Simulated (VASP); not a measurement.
# Ba2CuHgO4 (P4/mmm) in VASP: notebook

The runs below take Ba2CuHgO4 through single point, with PBEsol.

Program: VASP 6.6.1. These are calculated values, not measurements. Logs are shortened: lines on timing, memory, paths and dates and some standing lists are left out, and cuts for length are marked.

### Step 1. The cell of the first run

Symmetry: P4/mmm, No. 123, tetragonal system. The conventional cell has a = 3.884 Å, b = 3.884 Å, c = 9.681 Å, α = 90.00°, β = 90.00°, γ = 90.00°. Ba (site symmetry 4mm) has 8 O at 2.71 to 2.91 Å and 4 Cu at 3.33 Å within 3.6 Å. Cu (site symmetry 4/mmm) has 4 O at 1.94 Å within 2.6 Å. Hg (site symmetry 4/mmm) has 2 O at 1.98 Å within 2.6 Å. O (site symmetry 4mm) has 1 Hg at 1.98 Å within 2.6 Å. Within 2.6 Å of O (site symmetry mmm) lie 2 Cu at 1.94 Å.

### Step 2. Single point, PBEsol (18.26 Å³/atom)

Contents of INCAR:

```
PREC     = Accurate       # precision mode
ENCUT    = 600            # plane-wave cutoff, eV
EDIFF    = 1E-6           # SCF threshold, eV
ISMEAR   = 0              # smearing method
SIGMA    = 0.1            # smearing width, eV
LREAL    = False          # projectors in reciprocal space
LASPH    = True           # aspherical terms in the spheres
NELM     = 120            # most SCF steps
ALGO     = Normal         # electronic algorithm
ISIF     = 2              # what is computed and relaxed
LWAVE    = False          # write WAVECAR
LCHARG   = True           # write CHGCAR
GGA      = PS             # functional
LELF     = True           # ELF
LVHAR    = True         
NBANDS   = 44             # bands
GGA_COMPAT= False
```

Contents of KPOINTS:

```
Automatic mesh
0
Gamma
  10 10 4
```

Contents of POSCAR:

```
Ba2CuHgO4
1.0
    3.8842630116      0.0000000000      0.0000000000
    0.0000000000      3.8842630116      0.0000000000
    0.0000000000      0.0000000000      9.6806997726
Ba Cu Hg O
2 1 1 4
Direct
    0.5000000000      0.5000000000      0.6949051967
    0.5000000000      0.5000000000      0.3050948033
    0.0000000000      0.0000000000      0.5000000000
    0.0000000000      0.0000000000      0.0000000000
    0.0000000000      0.0000000000      0.7956861590
    0.0000000000      0.0000000000      0.2043138410
    0.0000000000      0.5000000000      0.5000000000
    0.5000000000      0.0000000000      0.5000000000
```

Potentials or basis: VASP PAW PBE potentials, release 64 (Ba_sv, Cu, Hg, O).

Started as:

```
$ cat potpaw_PBE.64/Ba_sv/POTCAR potpaw_PBE.64/Cu/POTCAR potpaw_PBE.64/Hg/POTCAR potpaw_PBE.64/O/POTCAR > POTCAR
$ mpirun -np 1 vasp_std > vasp.out
```

OUTCAR:

```text
PREC = Accurate
   ENCUT = 600
   EDIFF = 1E-6
   ISMEAR = 0
   LREAL = False
   LASPH = True
   NELM = 120
   ISIF = 2
   GGA = PS

 ion  position               nearest neighbor table
   1  0.500  0.500  0.695-   7 2.71   8 2.71   8 2.71   7 2.71   5 2.91   5 2.91   5 2.91   5 2.91
                             3 3.33   3 3.33   3 3.33   3 3.33   2 3.77   4 4.03   4 4.03   4 4.03
   2  0.500  0.500  0.305-   7 2.71   8 2.71   8 2.71   7 2.71   6 2.91   6 2.91   6 2.91   6 2.91
                             3 3.33   3 3.33   3 3.33   3 3.33   1 3.77   4 4.03   4 4.03   4 4.03
   3  0.000  0.000  0.500-   7 1.94   8 1.94   7 1.94   8 1.94   1 3.33   2 3.33   1 3.33   1 3.33
                             2 3.33   2 3.33   1 3.33   2 3.33
   4  0.000  0.000  0.000-   5 1.98   6 1.98   1 4.03   2 4.03   1 4.03   2 4.03   1 4.03   2 4.03
                             1 4.03   2 4.03
   5  0.000  0.000  0.796-   4 1.98   1 2.91   1 2.91   1 2.91   1 2.91
   6  0.000  0.000  0.204-   4 1.98   2 2.91   2 2.91   2 2.91   2 2.91
   7  0.000  0.500  0.500-   3 1.94   3 1.94   1 2.71   2 2.71   1 2.71   2 2.71
   8  0.500  0.000  0.500-   3 1.94   3 1.94   1 2.71   1 2.71   2 2.71   2 2.71

  LATTYP: Found a simple tetragonal cell.
 ALAT       =     3.8842630116
 C/A-ratio  =     2.4922874027

  Lattice vectors:

 A1 = (   3.8842630116,   0.0000000000,   0.0000000000)
 A2 = (   0.0000000000,   3.8842630116,   0.0000000000)
 A3 = (   0.0000000000,   0.0000000000,   9.6806997726)

Analysis of symmetry for initial positions (statically):
=====================================================================
 Subroutine PRICEL returns:
 Original cell was already a primitive cell.

 Routine SETGRP: Setting up the symmetry group for a
 simple tetragonal supercell.

 Subroutine GETGRP returns: Found 16 space group operations
 (whereof 16 operations were pure point group operations)
 out of a pool of 16 trial point group operations.

The static configuration has the point symmetry D_4h.

Analysis of symmetry for dynamics (positions and initial velocities):
=====================================================================
 Subroutine PRICEL returns:
 Original cell was already a primitive cell.

 Routine SETGRP: Setting up the symmetry group for a
 simple tetragonal supercell.

 Subroutine GETGRP returns: Found 16 space group operations
 (whereof 16 operations were pure point group operations)
 out of a pool of 16 trial point group operations.

The dynamic configuration has the point symmetry D_4h.

 Subroutine INISYM returns: Found 16 space group operations
 (whereof 16 operations are pure point group operations),
 and found     1 'primitive' translations

----------------------------------------------------------------------------------------

                                     Primitive cell

  volume of cell :     146.0575

  direct lattice vectors                    reciprocal lattice vectors
     3.884263012  0.000000000  0.000000000     0.257449096  0.000000000  0.000000000
     0.000000000  3.884263012  0.000000000     0.000000000  0.257449096  0.000000000
     0.000000000  0.000000000  9.680699773     0.000000000  0.000000000  0.103298318

  length of vectors
     3.884263012  3.884263012  9.680699773     0.257449096  0.257449096  0.103298318

  position of ions in fractional coordinates (direct lattice)
     0.500000000  0.500000000  0.694905197
     0.500000000  0.500000000  0.305094803
     0.000000000  0.000000000  0.500000000
     0.000000000  0.000000000  0.000000000
     0.000000000  0.000000000  0.795686159
     0.000000000  0.000000000  0.204313841
     0.000000000  0.500000000  0.500000000
     0.500000000  0.000000000  0.500000000

  ion indices of the primitive-cell ions
   primitive index   ion index
                 1           1
                 2           2
                 3           3
                 4           4
                 5           5
                 6           6
                 7           7
                 8           8

----------------------------------------------------------------------------------------

 KPOINTS: Automatic mesh

Automatic generation of k-mesh.
 Grid dimensions read from file:
 generate k-points for:   10   10    4

 Generating k-lattice:

  Cartesian coordinates                     Fractional coordinates (reciprocal lattice)
     0.025744910  0.000000000  0.000000000     0.100000000  0.000000000  0.000000000
     0.000000000  0.025744910  0.000000000     0.000000000  0.100000000  0.000000000
     0.000000000  0.000000000  0.025824579     0.000000000  0.000000000  0.250000000

  Length of vectors
     0.025744910  0.025744910  0.025824579

  Shift w.r.t. Gamma in fractional coordinates (k-lattice)
     0.000000000  0.000000000  0.000000000

 Subroutine IBZKPT returns following result:
 ===========================================

 Found     63 irreducible k-points:

 Following reciprocal coordinates:
            Coordinates               Weight
  0.000000  0.000000  0.000000      1.000000
  0.100000  0.000000  0.000000      4.000000
  0.200000  0.000000  0.000000      4.000000
  0.300000  0.000000  0.000000      4.000000
  0.400000  0.000000  0.000000      4.000000
  0.500000  0.000000  0.000000      2.000000
[... 16 lines left out ...]
  0.100000  0.000000  0.250000      8.000000
  0.200000  0.000000  0.250000      8.000000
 [... further k-points ...]
   k-points           NKPTS =     63   k-points in BZ     NKDIM =     63   number of bands    NBANDS=     44
   number of dos      NEDOS =    301   number of ions     NIONS =      8
   total plane-waves  NPLWV =  81920
   dimension x,y,z NGX =    32 NGY =   32 NGZ =   80
   dimension x,y,z NGXF=    64 NGYF=   64 NGZF=  160
   ions per type =               2   1   1   4
   NGX,Y,Z   is equivalent  to a cutoff of  13.70, 13.70, 13.74 a.u.
   NGXF,Y,Z  is equivalent  to a cutoff of  27.39, 27.39, 27.48 a.u.
 SYSTEM =  unknown system
   PREC   = accura    normal or accurate (medium, high low for compatibility)
   ISTART =      0    job   : 0-new  1-cont  2-samecut
   ICHARG =      2    charge: 1-file 2-atom 10-const
   ISPIN  =      1    spin polarized calculation?
   LNONCOLLINEAR =      F non collinear calculations
   LSORBIT =      F    spin-orbit coupling
   LASPH  =      T    aspherical Exc in radial PAW
   ENCUT  =  600.0 eV  44.10 Ry    6.64 a.u.   7.76  7.76 19.33*2*pi/ulx,y,z
   NELM   =    120;   NELMIN=  2; NELMDL= -5     # of ELM steps
   EDIFF  = 0.1E-05   stopping-criterion for ELM
   LREAL  =      F    real-space projection
   EDIFFG = 0.1E-04   stopping-criterion for IOM
   NSW    =      0    number of steps for IOM
   IBRION =     -1    ionic relax: 0-MD 1-quasi-New 2-CG
   NFREE  =      0    steps in history (QN), initial steepest desc. (CG)
   ISIF   =      2    stress and relaxation
   ISYM   =      2    0-nonsym 1-usesym 2-fastsym
   POTIM  = 0.5000    time-step for ionic-motion
   TEBEG  =    0.0;   TEEND  =   0.0 temperature during run
   PSTRESS=    0.0 pullay stress
   NELECT =      67.0000    total number of electrons
   NUPDOWN=      -1.0000    fix difference up-down
   EMIN   =  10.00;   EMAX   =-10.00  energy-range for DOS
   EFERMI =   0.00;   METHOD = LEGACY
   ISMEAR =     0;   SIGMA  =   0.10  broadening in eV -4-tet -1-fermi 0-gaus
   EFERMI_NEDOS =   21; number of points for ismear=-14 and -15
   IALGO  =     38    algorithm
   IMIX   =      4    mixing-type and parameters
     AMIX     =   0.40;   BMIX     =  1.00
     AMIX_MAG =   1.60;   BMIX_MAG =  1.00
  volume/ion in A,a.u.               =      18.26       123.21
  Fermi-wavevector in a.u.,A,eV,Ry     =   1.262579  2.385928 21.689112  1.594105
  Thomas-Fermi vector in A             =   2.395980
   LORBIT       =      0    0 simple, 1 ext, 2 COOP (PROOUT), +10 PAW based schemes
   GGA     = PS    functional components
   LHFCALC =     F    Hartree Fock is set to
   AEXX    =    0.0000 exact exchange contribution
   IVDW    =     0    specifies the selected vdW correction
   LEPSILON=     F    determine dielectric tensor
   LRPA    =     F    only Hartree local field effects (RPA)
 non-spin polarized calculation
 Gauss-broadening in eV      SIGMA  =   0.10
  energy-cutoff  :      600.00
  volume of cell :      146.06
 maximum number of plane-waves:      4902
 NGX is ok and might be reduce to    32
   NGX = 15   NGY = 15   NGZ = 39

 number of electron      66.9999976 magnetization

 Free energy of the ion-electron system (eV)
  ---------------------------------------------------
  ext. energy  EPLUGINS =         0.00000000
  ---------------------------------------------------
  free energy    TOTEN  =       -43.17921567 eV

  energy without entropy =      -43.17479829  energy(sigma->0) =      -43.17700698

 E-fermi :   2.5634     XC(G=0): -10.0264

 val. band max:        2.5263581455   @ k =   0.5000   0.1000   0.5000
 cond. band min:       2.6441727743   @ k =   0.2000   0.2000   0.0000
 fundamental gap:      0.1178146288
 Fermi energy:         2.5634206507

 k-point     1 :       0.0000    0.0000    0.0000
  band No.  band energies     occupation
      1     -23.7830      2.00000
      2     -23.6855      2.00000
      3     -15.5037      2.00000
      4     -15.2396      2.00000
      5     -14.6447      2.00000
      6     -14.1477      2.00000
[... 36 lines left out ...]
     43       8.8284      0.00000
     44       9.6247      0.00000

 k-point     2 :       0.1000    0.0000    0.0000
  band No.  band energies     occupation
      1     -23.7722      2.00000
      2     -23.6766      2.00000
      3     -15.4671      2.00000
      4     -15.2526      2.00000
      5     -14.6537      2.00000
      6     -14.1790      2.00000
[... 36 lines left out ...]
     43       8.8651      0.00000
     44       9.4388      0.00000

 k-point     3 :       0.2000    0.0000    0.0000
  band No.  band energies     occupation
      1     -23.7436      2.00000
      2     -23.6532      2.00000
      3     -15.3627      2.00000
      4     -15.2897      2.00000
      5     -14.6785      2.00000
      6     -14.2669      2.00000
[... 36 lines left out ...]
     43       8.9698      0.00000
     44       9.2033      0.00000

 k-point     4 :       0.3000    0.0000    0.0000
  band No.  band energies     occupation
      1     -23.7076      2.00000
      2     -23.6239      2.00000
      3     -15.3419      2.00000
      4     -15.2059      2.00000
      5     -14.7116      2.00000
      6     -14.3971      2.00000
[... 882 lines left out ...]
     43       8.6855      0.00000
     44       9.9020      0.00000

 k-point    23 :       0.1000    0.0000    0.2500
  band No.  band energies     occupation
      1     -23.7718      2.00000
      2     -23.6770      2.00000
      3     -15.4585      2.00000
      4     -15.2625      2.00000
      5     -14.6531      2.00000
      6     -14.1788      2.00000
[... 36 lines left out ...]
     43       8.7008      0.00000
     44       9.6832      0.00000

 k-point    24 :       0.2000    0.0000    0.2500
  band No.  band energies     occupation
      1     -23.7433      2.00000
      2     -23.6535      2.00000
      3     -15.3594      2.00000
      4     -15.2904      2.00000
      5     -14.6846      2.00000
      6     -14.2636      2.00000
[... 36 lines left out ...]
     43       8.8409      0.00000
     44       9.3645      0.00000

 [... further k-points ...]

------------------------ aborting loop because EDIFF is reached ----------------------------------------

  FORCE on cell =-STRESS in cart. coord.  units (eV):
  Direction    XX          YY          ZZ          XY          YZ          ZX
  --------------------------------------------------------------------------------------
  -------------------------------------------------------------------------------------
  Total       -0.7546885     -0.7546885      0.6461122      0.0000000      0.0000000      0.0000000
  in kB       -8.2785502     -8.2785502      7.0875231      0.0000000      0.0000000      0.0000000
  external PRESSURE =      -3.1565258 kB  Pullay stress =       0.0000000 kB

 VOLUME and BASIS-vectors are now :
 -----------------------------------------------------------------------------
  energy-cutoff  :      600.00
  volume of cell :      146.06
      direct lattice vectors                 reciprocal lattice vectors
     3.884263012  0.000000000  0.000000000     0.257449096  0.000000000  0.000000000
     0.000000000  3.884263012  0.000000000     0.000000000  0.257449096  0.000000000
     0.000000000  0.000000000  9.680699773     0.000000000  0.000000000  0.103298318

 POSITION                                       TOTAL-FORCE (eV/Angst)
 -----------------------------------------------------------------------------------
      1.94213      1.94213      6.72717        -0.000000      0.000000      0.206482
      1.94213      1.94213      2.95353         0.000000      0.000000     -0.206482
      0.00000      0.00000      4.84035         0.000000     -0.000000     -0.000000
      0.00000      0.00000      0.00000         0.000000     -0.000000     -0.000000
      0.00000      0.00000      7.70280         0.000000     -0.000000     -0.336474
      0.00000      0.00000      1.97790        -0.000000     -0.000000      0.336474
      0.00000      1.94213      4.84035         0.000000     -0.000000     -0.000000
      1.94213      0.00000      4.84035         0.000000     -0.000000     -0.000000
 -----------------------------------------------------------------------------------
    total drift:                                0.000000      0.000000     -0.000000

  FREE ENERGIE OF THE ION-ELECTRON SYSTEM (eV)
  ---------------------------------------------------
  free  energy   TOTEN  =       -43.1792156679 eV

  energy  without entropy=      -43.1747982867  energy(sigma->0) =      -43.17700698
```

Wall time 16 min (1 thread of Oxide Virtual Turin-like, shared host); peak memory 0.58 GiB.

What came out:

```
Free energy            : -43.1792 eV
Pressure               : -0.3 GPa
Largest force          : 0.336 eV/Å
Band gap on the k mesh : zero (an odd number of electrons rules out a gap without spin polarisation)
```

Forces in eV/Å, atoms in the order of the input:
```
Ba   0.000  0.000  0.206
Ba   0.000  0.000 -0.206
Cu   0.000  0.000  0.000
Hg   0.000  0.000  0.000
O    0.000  0.000 -0.336
O    0.000  0.000  0.336
O    0.000  0.000  0.000
O    0.000  0.000  0.000
```

Caveat: the PAW data sets were made with another functional, which shifts forces and pressure a little; spin-orbit coupling is left out, which moves the levels of the heavy elements; an odd number of electrons without spin polarisation forces a metal; a magnetic or distorted state may lie lower; semilocal functionals often make such compounds metallic where correlation or magnetic order opens a gap, which also shifts bond lengths.

### Step 3. Single point, PBEsol (18.79 Å³/atom)

This run uses another cell than the first one, of 18.79 Å³/atom.

Contents of INCAR:

```
  PREC = Accurate
  ENCUT = 600
  EDIFF = 1E-6
  ISMEAR = 0
  SIGMA = 0.1
  LREAL = False
  LASPH = True
  NELM = 120
  ALGO = Normal
  ISIF = 2
  LWAVE = False
  LCHARG = False
  GGA = PS
  NBANDS = 44
  GGA_COMPAT = False
```

Contents of KPOINTS:

```
regular mesh
0
Gamma
  10 10 4
```

Contents of POSCAR:

```
Ba2CuHgO4
1.0
    3.9156146313      0.0000000000      0.0000000000
    0.0000000000      3.9156146313      0.0000000000
    0.0000000000      0.0000000000      9.8037621277
Ba Cu Hg O
2 1 1 4
Direct
    0.5000000000      0.5000000000      0.6933810480
    0.5000000000      0.5000000000      0.3066189520
    0.0000000000      0.0000000000      0.5000000000
    0.0000000000      0.0000000000      0.0000000000
    0.0000000000      0.0000000000      0.7976465303
    0.0000000000      0.0000000000      0.2023534697
    0.0000000000      0.5000000000      0.5000000000
    0.5000000000      0.0000000000      0.5000000000
```

Potentials or basis: VASP PAW PBE potentials, release 64 (Ba_sv, Cu, Hg, O).

Started as:

```
$ cat potpaw_PBE.64/Ba_sv/POTCAR potpaw_PBE.64/Cu/POTCAR potpaw_PBE.64/Hg/POTCAR potpaw_PBE.64/O/POTCAR > POTCAR
$ mpirun -np 1 vasp_std > vasp.out
```

Wall time 17 min (1 thread of Oxide Virtual Turin-like, shared host); peak memory 0.59 GiB.

The run converged. Its results:

```yaml
Free_energy: -43.1360 eV
Pressure: -2.2 GPa
Largest_force: 0.328 eV/Å
Band_gap_on_the_k_mesh: zero (an odd number of electrons rules out a gap without spin polarisation)
```

Forces in eV/Å, atoms in the order of the input:
```
Ba   0.000  0.000  0.195
Ba   0.000  0.000 -0.195
Cu   0.000  0.000  0.000
Hg   0.000  0.000  0.000
O    0.000  0.000 -0.328
O    0.000  0.000  0.328
O    0.000  0.000  0.000
O    0.000  0.000  0.000
```

Stress tensor (GPa, compression positive):
```
-2.65  0.00  0.00
 0.00 -2.65  0.00
 0.00  0.00 -1.18
```

Levels at points of the mesh, in eV from the Fermi level:
```tsv
k point	band 32	band 33	band 34	band 35	band 36	band 37
(0.00, 0.00, 0.00)	-1.33	-1.23	-1.23	1.29	3.26	3.52
(0.50, 0.00, 0.00)	-0.74	-0.65	-0.47	1.03	2.81	4.53
(0.50, 0.50, 0.00)	-0.55	-0.55	2.19	2.69	2.69	3.38
(0.00, 0.00, 0.50)	-1.61	-1.03	-1.03	1.75	3.08	3.26
(0.50, 0.00, 0.50)	-0.74	-0.69	-0.38	1.05	2.66	4.34
(0.50, 0.50, 0.50)	-0.58	-0.58	2.17	2.19	2.72	2.72
```

Caveat: the PAW data sets were made with another functional, which shifts forces and pressure a little; spin-orbit coupling is left out, which moves the levels of the heavy elements; an odd number of electrons without spin polarisation forces a metal; a magnetic or distorted state may lie lower; semilocal functionals often make such compounds metallic where correlation or magnetic order opens a gap, which also shifts bond lengths. With open d or f shells a metallic result of PBEsol can be an artefact of self-interaction; +U or a hybrid may open a gap.

The gap in the log of VASP goes by the Fermi energy; the results here count the filled bands.